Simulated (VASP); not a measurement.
# TlIn (P-6m2) in VASP: relaxation of cell and atoms with PBEsol

Aim: the relaxation of cell and atoms of TlIn with PBEsol.

Program: VASP 6.6.1. These are calculated values, not measurements. Logs are shortened: lines on timing, memory, paths and dates and some standing lists are left out, and cuts for length are marked.

**1. The cell of the first run**

It takes space group P-6m2 (No. 187, hexagonal). Conventional cell: a = 3.417 Å, b = 3.417 Å, c = 5.376 Å, α = 90.00°, β = 90.00°, γ = 120.00°. Within 4.4 Å of Tl (site symmetry -6m2) lie 6 In at 3.33 Å and 6 Tl at 3.42 Å. In (site symmetry -6m2) has 6 Tl at 3.33 Å and 6 In at 3.42 Å within 4.4 Å.

**2. Relaxation of cell and atoms, PBEsol**

INCAR

```
SYSTEM = TlIn
PREC     = Accurate       ! precision mode
ENCUT    = 600            ! plane-wave cutoff, eV
EDIFF    = 1E-6           ! SCF threshold, eV
ISMEAR   = 0              ! smearing method
SIGMA    = 0.1            ! smearing width, eV
LREAL    = .FALSE.        ! projectors in reciprocal space
LASPH    = .TRUE.         ! aspherical terms in the spheres
NELM     = 100            ! most SCF steps
ALGO     = Normal         ! electronic algorithm
ISIF     = 3              ! what is computed and relaxed
LWAVE    = .FALSE.        ! write WAVECAR
LCHARG   = .FALSE.        ! write CHGCAR
GGA      = PS             ! functional
IBRION   = 2              ! ionic algorithm
NSW      = 80             ! ionic steps
EDIFFG   = -0.015         ! ionic threshold
```

KPOINTS

```
Automatic mesh
0
G
  8 6 6
  0 0 0
```

POSCAR

```
TlIn
1.0
    0.0000000000      0.0000000000     -5.3764028682
   -5.1254617254     -2.9591867069      0.0000000000
    0.0000000000      5.9183734138      0.0000000000
Tl In
3 3
Direct
    0.7500000000      0.6666666667      0.6666666667
    0.7500000000      1.0000000000      0.3333333333
    0.7500000000      0.3333333333      0.0000000000
    0.2500000000      0.3333333333      0.3333333333
    0.2500000000      0.6666666667      1.0000000000
    0.2500000000      1.0000000000      0.6666666667
```

Potentials or basis: VASP PAW PBE potentials, release 64 (Tl_d, In_d).

The run is started by

```sh
cat potpaw_PBE.64/Tl_d/POTCAR potpaw_PBE.64/In_d/POTCAR > POTCAR
mpirun -np 1 vasp_std > vasp.out
```

OUTCAR:

```text
SYSTEM = TlIn
   PREC = Accurate
   ENCUT = 600
   EDIFF = 1E-6
   ISMEAR = 0
   LREAL = .FALSE.
   LASPH = .TRUE.
   NELM = 100
   ISIF = 3
   GGA = PS
   IBRION = 2
   NSW = 80
   EDIFFG = -0.015

 ion  position               nearest neighbor table
   1  0.750  0.667  0.667-   6 3.33   6 3.33   5 3.33   5 3.33   4 3.33   4 3.33   3 3.42   2 3.42
                             2 3.42   2 3.42   3 3.42   3 3.42
   2  0.750  0.000  0.333-   4 3.33   5 3.33   4 3.33   5 3.33   6 3.33   6 3.33   1 3.42   3 3.42
                             3 3.42   1 3.42   1 3.42   3 3.42
   3  0.750  0.333  0.000-   6 3.33   6 3.33   4 3.33   4 3.33   5 3.33   5 3.33   1 3.42   2 3.42
                             2 3.42   1 3.42   2 3.42   1 3.42
   4  0.250  0.333  0.333-   2 3.33   2 3.33   3 3.33   3 3.33   1 3.33   1 3.33   5 3.42   6 3.42
                             6 3.42   6 3.42   5 3.42   5 3.42
   5  0.250  0.667  0.000-   2 3.33   2 3.33   1 3.33   1 3.33   3 3.33   3 3.33   4 3.42   6 3.42
                             6 3.42   6 3.42   4 3.42   4 3.42
   6  0.250  0.000  0.667-   1 3.33   3 3.33   1 3.33   3 3.33   2 3.33   2 3.33   5 3.42   4 3.42
                             4 3.42   5 3.42   4 3.42   5 3.42

  LATTYP: Found a hexagonal cell.
 ALAT       =     5.9183734138
 C/A-ratio  =     0.9084257603

  Lattice vectors:

 A1 = (  -5.1254617254,  -2.9591867069,   0.0000000000)
 A2 = (   0.0000000000,   5.9183734138,   0.0000000000)
 A3 = (   0.0000000000,   0.0000000000,  -5.3764028682)

Analysis of symmetry for initial positions (statically):
=====================================================================
 Subroutine PRICEL returns following result:

  LATTYP: Found a hexagonal cell.
 ALAT       =     3.4169744833
 C/A-ratio  =     1.5734395719

  Lattice vectors:

 A1 = (   3.4169744833,  -0.0000000006,   0.0000000000)
 A2 = (  -1.7084872416,  -2.9591867066,   0.0000000000)
 A3 = (   0.0000000000,   0.0000000000,  -5.3764028682)

   3 primitive cells build up your supercell.

 Routine SETGRP: Setting up the symmetry group for a
 hexagonal supercell.

 Subroutine GETGRP returns: Found 12 space group operations
 (whereof  6 operations were pure point group operations)
 out of a pool of 24 trial point group operations.

The static configuration has the point symmetry C_3v.
 The point group associated with its full space group is D_3h.

Analysis of symmetry for dynamics (positions and initial velocities):
=====================================================================
 Subroutine PRICEL returns following result:

  LATTYP: Found a hexagonal cell.
 ALAT       =     3.4169744833
 C/A-ratio  =     1.5734395719

  Lattice vectors:

 A1 = (   3.4169744833,  -0.0000000006,   0.0000000000)
 A2 = (  -1.7084872416,  -2.9591867066,   0.0000000000)
 A3 = (   0.0000000000,   0.0000000000,  -5.3764028682)

   3 primitive cells build up your supercell.

 Routine SETGRP: Setting up the symmetry group for a
 hexagonal supercell.

 Subroutine GETGRP returns: Found 12 space group operations
 (whereof  6 operations were pure point group operations)
 out of a pool of 24 trial point group operations.

The dynamic configuration has the point symmetry C_3v.
 The point group associated with its full space group is D_3h.

 Subroutine INISYM returns: Found 12 space group operations
 (whereof  6 operations are pure point group operations),
 and found     3 'primitive' translations

----------------------------------------------------------------------------------------

                                     Primitive cell

  volume of cell :      54.3633

  direct lattice vectors                    reciprocal lattice vectors
     3.416974483 -0.000000001  0.000000000     0.292656561 -0.168965344  0.000000000
    -1.708487242 -2.959186707  0.000000000    -0.000000000 -0.337930688  0.000000000
     0.000000000  0.000000000 -5.376402868     0.000000000  0.000000000 -0.185997966

  length of vectors
     3.416974483  3.416974483  5.376402868     0.337930688  0.337930688  0.185997966

  position of ions in fractional coordinates (direct lattice)
     0.666666667  0.333333333  0.750000000
     0.333333333  0.666666667  0.250000000

  ion indices of the primitive-cell ions
   primitive index   ion index
                 1           1
                 2           5

----------------------------------------------------------------------------------------

 KPOINTS: Automatic mesh

Automatic generation of k-mesh.
 Grid dimensions read from file:
 generate k-points for:    8    6    6

 Generating k-lattice:

  Cartesian coordinates                     Fractional coordinates (reciprocal lattice)
     0.000000000  0.000000000 -0.023249746     0.125000000  0.000000000  0.000000000
    -0.032517396  0.000000000  0.000000000     0.000000000  0.166666667  0.000000000
    -0.016258698  0.028160891  0.000000000     0.000000000 -0.000000000  0.166666667

  Length of vectors
     0.023249746  0.032517396  0.032517396

  Shift w.r.t. Gamma in fractional coordinates (k-lattice)
     0.000000000  0.000000000  0.000000000

 Subroutine IBZKPT returns following result:
 ===========================================

 Found     35 irreducible k-points:

 Following reciprocal coordinates:
            Coordinates               Weight
  0.000000  0.000000  0.000000      1.000000
  0.125000  0.000000  0.000000      2.000000
  0.250000  0.000000  0.000000      2.000000
  0.375000  0.000000  0.000000      2.000000
  0.500000  0.000000  0.000000      1.000000
  0.000000  0.166667  0.000000      6.000000
[... 16 lines left out ...]
  0.250000  0.166667  0.166667     12.000000
  0.375000  0.166667  0.166667     12.000000
 [... further k-points ...]
   k-points           NKPTS =     35   k-points in BZ     NKDIM =     35   number of bands    NBANDS=     46
   number of dos      NEDOS =    301   number of ions     NIONS =      6
   total plane-waves  NPLWV = 110592
   dimension x,y,z NGX =    48 NGY =   48 NGZ =   48
   dimension x,y,z NGXF=    96 NGYF=   96 NGZF=   96
   ions per type =               3   3
   NGX,Y,Z   is equivalent  to a cutoff of  14.84, 13.48, 13.48 a.u.
   NGXF,Y,Z  is equivalent  to a cutoff of  29.68, 26.97, 26.97 a.u.
 SYSTEM =  TlIn
   PREC   = accura    normal or accurate (medium, high low for compatibility)
   ISTART =      0    job   : 0-new  1-cont  2-samecut
   ICHARG =      2    charge: 1-file 2-atom 10-const
   ISPIN  =      1    spin polarized calculation?
   LNONCOLLINEAR =      F non collinear calculations
   LSORBIT =      F    spin-orbit coupling
   LASPH  =      T    aspherical Exc in radial PAW
   ENCUT  =  600.0 eV  44.10 Ry    6.64 a.u.  10.74 11.82 11.82*2*pi/ulx,y,z
   NELM   =    100;   NELMIN=  2; NELMDL= -5     # of ELM steps
   EDIFF  = 0.1E-05   stopping-criterion for ELM
   LREAL  =      F    real-space projection
   EDIFFG = -.1E-01   stopping-criterion for IOM
   NSW    =     80    number of steps for IOM
   IBRION =      2    ionic relax: 0-MD 1-quasi-New 2-CG
   NFREE  =      1    steps in history (QN), initial steepest desc. (CG)
   ISIF   =      3    stress and relaxation
   ISYM   =      2    0-nonsym 1-usesym 2-fastsym
   POTIM  = 0.5000    time-step for ionic-motion
   TEBEG  =    0.0;   TEEND  =   0.0 temperature during run
   PSTRESS=    0.0 pullay stress
   NELECT =      78.0000    total number of electrons
   NUPDOWN=      -1.0000    fix difference up-down
   EMIN   =  10.00;   EMAX   =-10.00  energy-range for DOS
   EFERMI =   0.00;   METHOD = LEGACY
   ISMEAR =     0;   SIGMA  =   0.10  broadening in eV -4-tet -1-fermi 0-gaus
   EFERMI_NEDOS =   21; number of points for ismear=-14 and -15
   IALGO  =     38    algorithm
   IMIX   =      4    mixing-type and parameters
     AMIX     =   0.40;   BMIX     =  1.00
     AMIX_MAG =   1.60;   BMIX_MAG =  1.00
  volume/ion in A,a.u.               =      27.18       183.43
  Fermi-wavevector in a.u.,A,eV,Ry     =   1.280257  2.419336 22.300753  1.639059
  Thomas-Fermi vector in A             =   2.412696
   LORBIT       =      0    0 simple, 1 ext, 2 COOP (PROOUT), +10 PAW based schemes
   GGA     = PS    functional components
   LHFCALC =     F    Hartree Fock is set to
   AEXX    =    0.0000 exact exchange contribution
   IVDW    =     0    specifies the selected vdW correction
   LEPSILON=     F    determine dielectric tensor
   LRPA    =     F    only Hartree local field effects (RPA)
 conjugate gradient relaxation of ions
 non-spin polarized calculation
 Gauss-broadening in eV      SIGMA  =   0.10
  energy-cutoff  :      600.00
  volume of cell :      163.09
 maximum number of plane-waves:      5494
 NGX is ok and might be reduce to    48
   NGX = 21   NGY = 23   NGZ = 23

--------------------------------------- Ionic step        1  -------------------------------------------

 number of electron      78.0000012 magnetization

 Free energy of the ion-electron system (eV)
  ---------------------------------------------------
  ext. energy  EPLUGINS =         0.00000000
  ---------------------------------------------------
  free energy    TOTEN  =       -16.76686635 eV

  energy without entropy =      -16.75480888  energy(sigma->0) =      -16.76083761

------------------------ aborting loop because EDIFF is reached ----------------------------------------

  FORCE on cell =-STRESS in cart. coord.  units (eV):
  Direction    XX          YY          ZZ          XY          YZ          ZX
  --------------------------------------------------------------------------------------
  -------------------------------------------------------------------------------------
  Total        0.3187933      0.3187933     -0.1743762     -0.0000000      0.0000000      0.0000000
  in kB        3.1317896      3.1317896     -1.7130519     -0.0000000      0.0000000      0.0000000
  external PRESSURE =       1.5168424 kB  Pullay stress =       0.0000000 kB
[... 101 lines left out ...]
  FREE ENERGIE OF THE ION-ELECTRON SYSTEM (eV)
  ---------------------------------------------------
  free  energy   TOTEN  =       -16.7723616871 eV

  energy  without entropy=      -16.7633889322  energy(sigma->0) =      -16.76787531

[... ionic steps 4 to 10 ...]

--------------------------------------- Ionic step       11  -------------------------------------------

 number of electron      77.9999988 magnetization

------------------------ aborting loop because EDIFF is reached ----------------------------------------
[... 75 lines left out ...]
--------------------------------------- Ionic step       13  -------------------------------------------

 number of electron      77.9999993 magnetization

 Free energy of the ion-electron system (eV)
  ---------------------------------------------------
  ext. energy  EPLUGINS =         0.00000000
  ---------------------------------------------------
  free energy    TOTEN  =       -16.77966285 eV

  energy without entropy =      -16.77457414  energy(sigma->0) =      -16.77711850

 E-fermi :   6.8413     XC(G=0): -10.3948

 val. band max:        6.8354961499   @ k =   0.5000   0.0000   0.0000
 cond. band min:       6.8785838465   @ k =   0.0000   0.5000   0.0000
 fundamental gap:      0.0430876966
 Fermi energy:         6.8412631654

 k-point     1 :       0.0000    0.0000    0.0000
  band No.  band energies     occupation
      1      -7.6588      2.00000
      2      -7.5922      2.00000
      3      -7.5922      2.00000
      4      -7.5865      2.00000
      5      -7.5865      2.00000
      6      -7.5735      2.00000
[... 1165 lines left out ...]
     45      10.0622      0.00000
     46      11.4381      0.00000

 [... further k-points ...]
[... 5 lines left out ...]
  --------------------------------------------------------------------------------------
  -------------------------------------------------------------------------------------
  Total       -0.0494095     -0.0494095      0.0335450      0.0000000      0.0000000      0.0000000
  in kB       -0.4828547     -0.4828547      0.3278188      0.0000000      0.0000000      0.0000000
  external PRESSURE =      -0.2126302 kB  Pullay stress =       0.0000000 kB
[... 21 lines left out ...]
  FREE ENERGIE OF THE ION-ELECTRON SYSTEM (eV)
  ---------------------------------------------------
  free  energy   TOTEN  =       -16.7796628518 eV

  energy  without entropy=      -16.7745741389  energy(sigma->0) =      -16.77711850

 reached required accuracy - stopping structural energy minimisation
```

Run time: 36 min. Hardware: 1 thread of Intel Xeon Platinum 8259CL at 2.50GHz (Skylake/Cascade Lake), shared host; peak memory 0.51 GiB.

What came out:

```yaml
Free_energy: -16.7797 eV
Relaxed_volume: 27.32 Å³/atom
Relaxed_cell: a = 5.265 Å, b = 5.996 Å, c = 5.996 Å, α = 120.00°, β = 90.00°, γ = 90.00°
Space_group_after_relaxing_to_0.1_Å: P-6m2 (No. 187)
Energy_gained_by_relaxing: 2.1 meV/atom
Ionic_steps: 13
Pressure_after_relaxing: 0.0 GPa
Band_gap_on_the_k_mesh: zero (bands 39 and 40 overlap by 3.12 eV)
```

Stress tensor (GPa, compression positive):
```
-0.05  0.00  0.00
 0.00 -0.05  0.00
 0.00  0.00  0.03
```

The path:
```csv
step,energy change (eV),largest force (eV/Å),pressure (GPa),volume (Å³)
1,0.0000,0.0000,0.15,163.09
2,-0.0018,0.0000,-0.01,163.70
3,-0.0055,0.0000,-0.40,165.52
4,0.0075,0.0000,-1.15,169.15
5,-0.0057,0.0000,-0.46,165.82
6,-0.0063,0.0000,-0.48,165.88
7,-0.0078,0.0000,-0.51,166.04
8,-0.0083,0.0000,-0.58,166.36
9,-0.0085,0.0000,-0.56,166.23
10,-0.0097,0.0000,-0.47,165.88
11,-0.0121,0.0000,-0.23,164.83
12,-0.0116,0.0000,0.28,162.74
13,-0.0128,0.0000,-0.02,163.95
```

Final structure:
```yaml
crystal:
  lattice:
    - [0.00000, 0.00000, -5.26534]
    - [-5.19283, -2.99808, 0.00000]
    - [0.00000, 5.99617, 0.00000]
  atoms:
    - { symbol: Tl, position: [0.75000, 0.66667, 0.66667] }
    - { symbol: Tl, position: [0.75000, 0.00000, 0.33333] }
    - { symbol: Tl, position: [0.75000, 0.33333, 0.00000] }
    - { symbol: In, position: [0.25000, 0.33333, 0.33333] }
    - { symbol: In, position: [0.25000, 0.66667, 0.00000] }
    - { symbol: In, position: [0.25000, 0.00000, 0.66667] }
```

Caveat: the PAW data sets were made with another functional, which shifts forces and pressure a little; spin-orbit coupling is left out, which moves the levels of the heavy elements.

The gap in the log of VASP goes by the Fermi energy; the results here count the filled bands.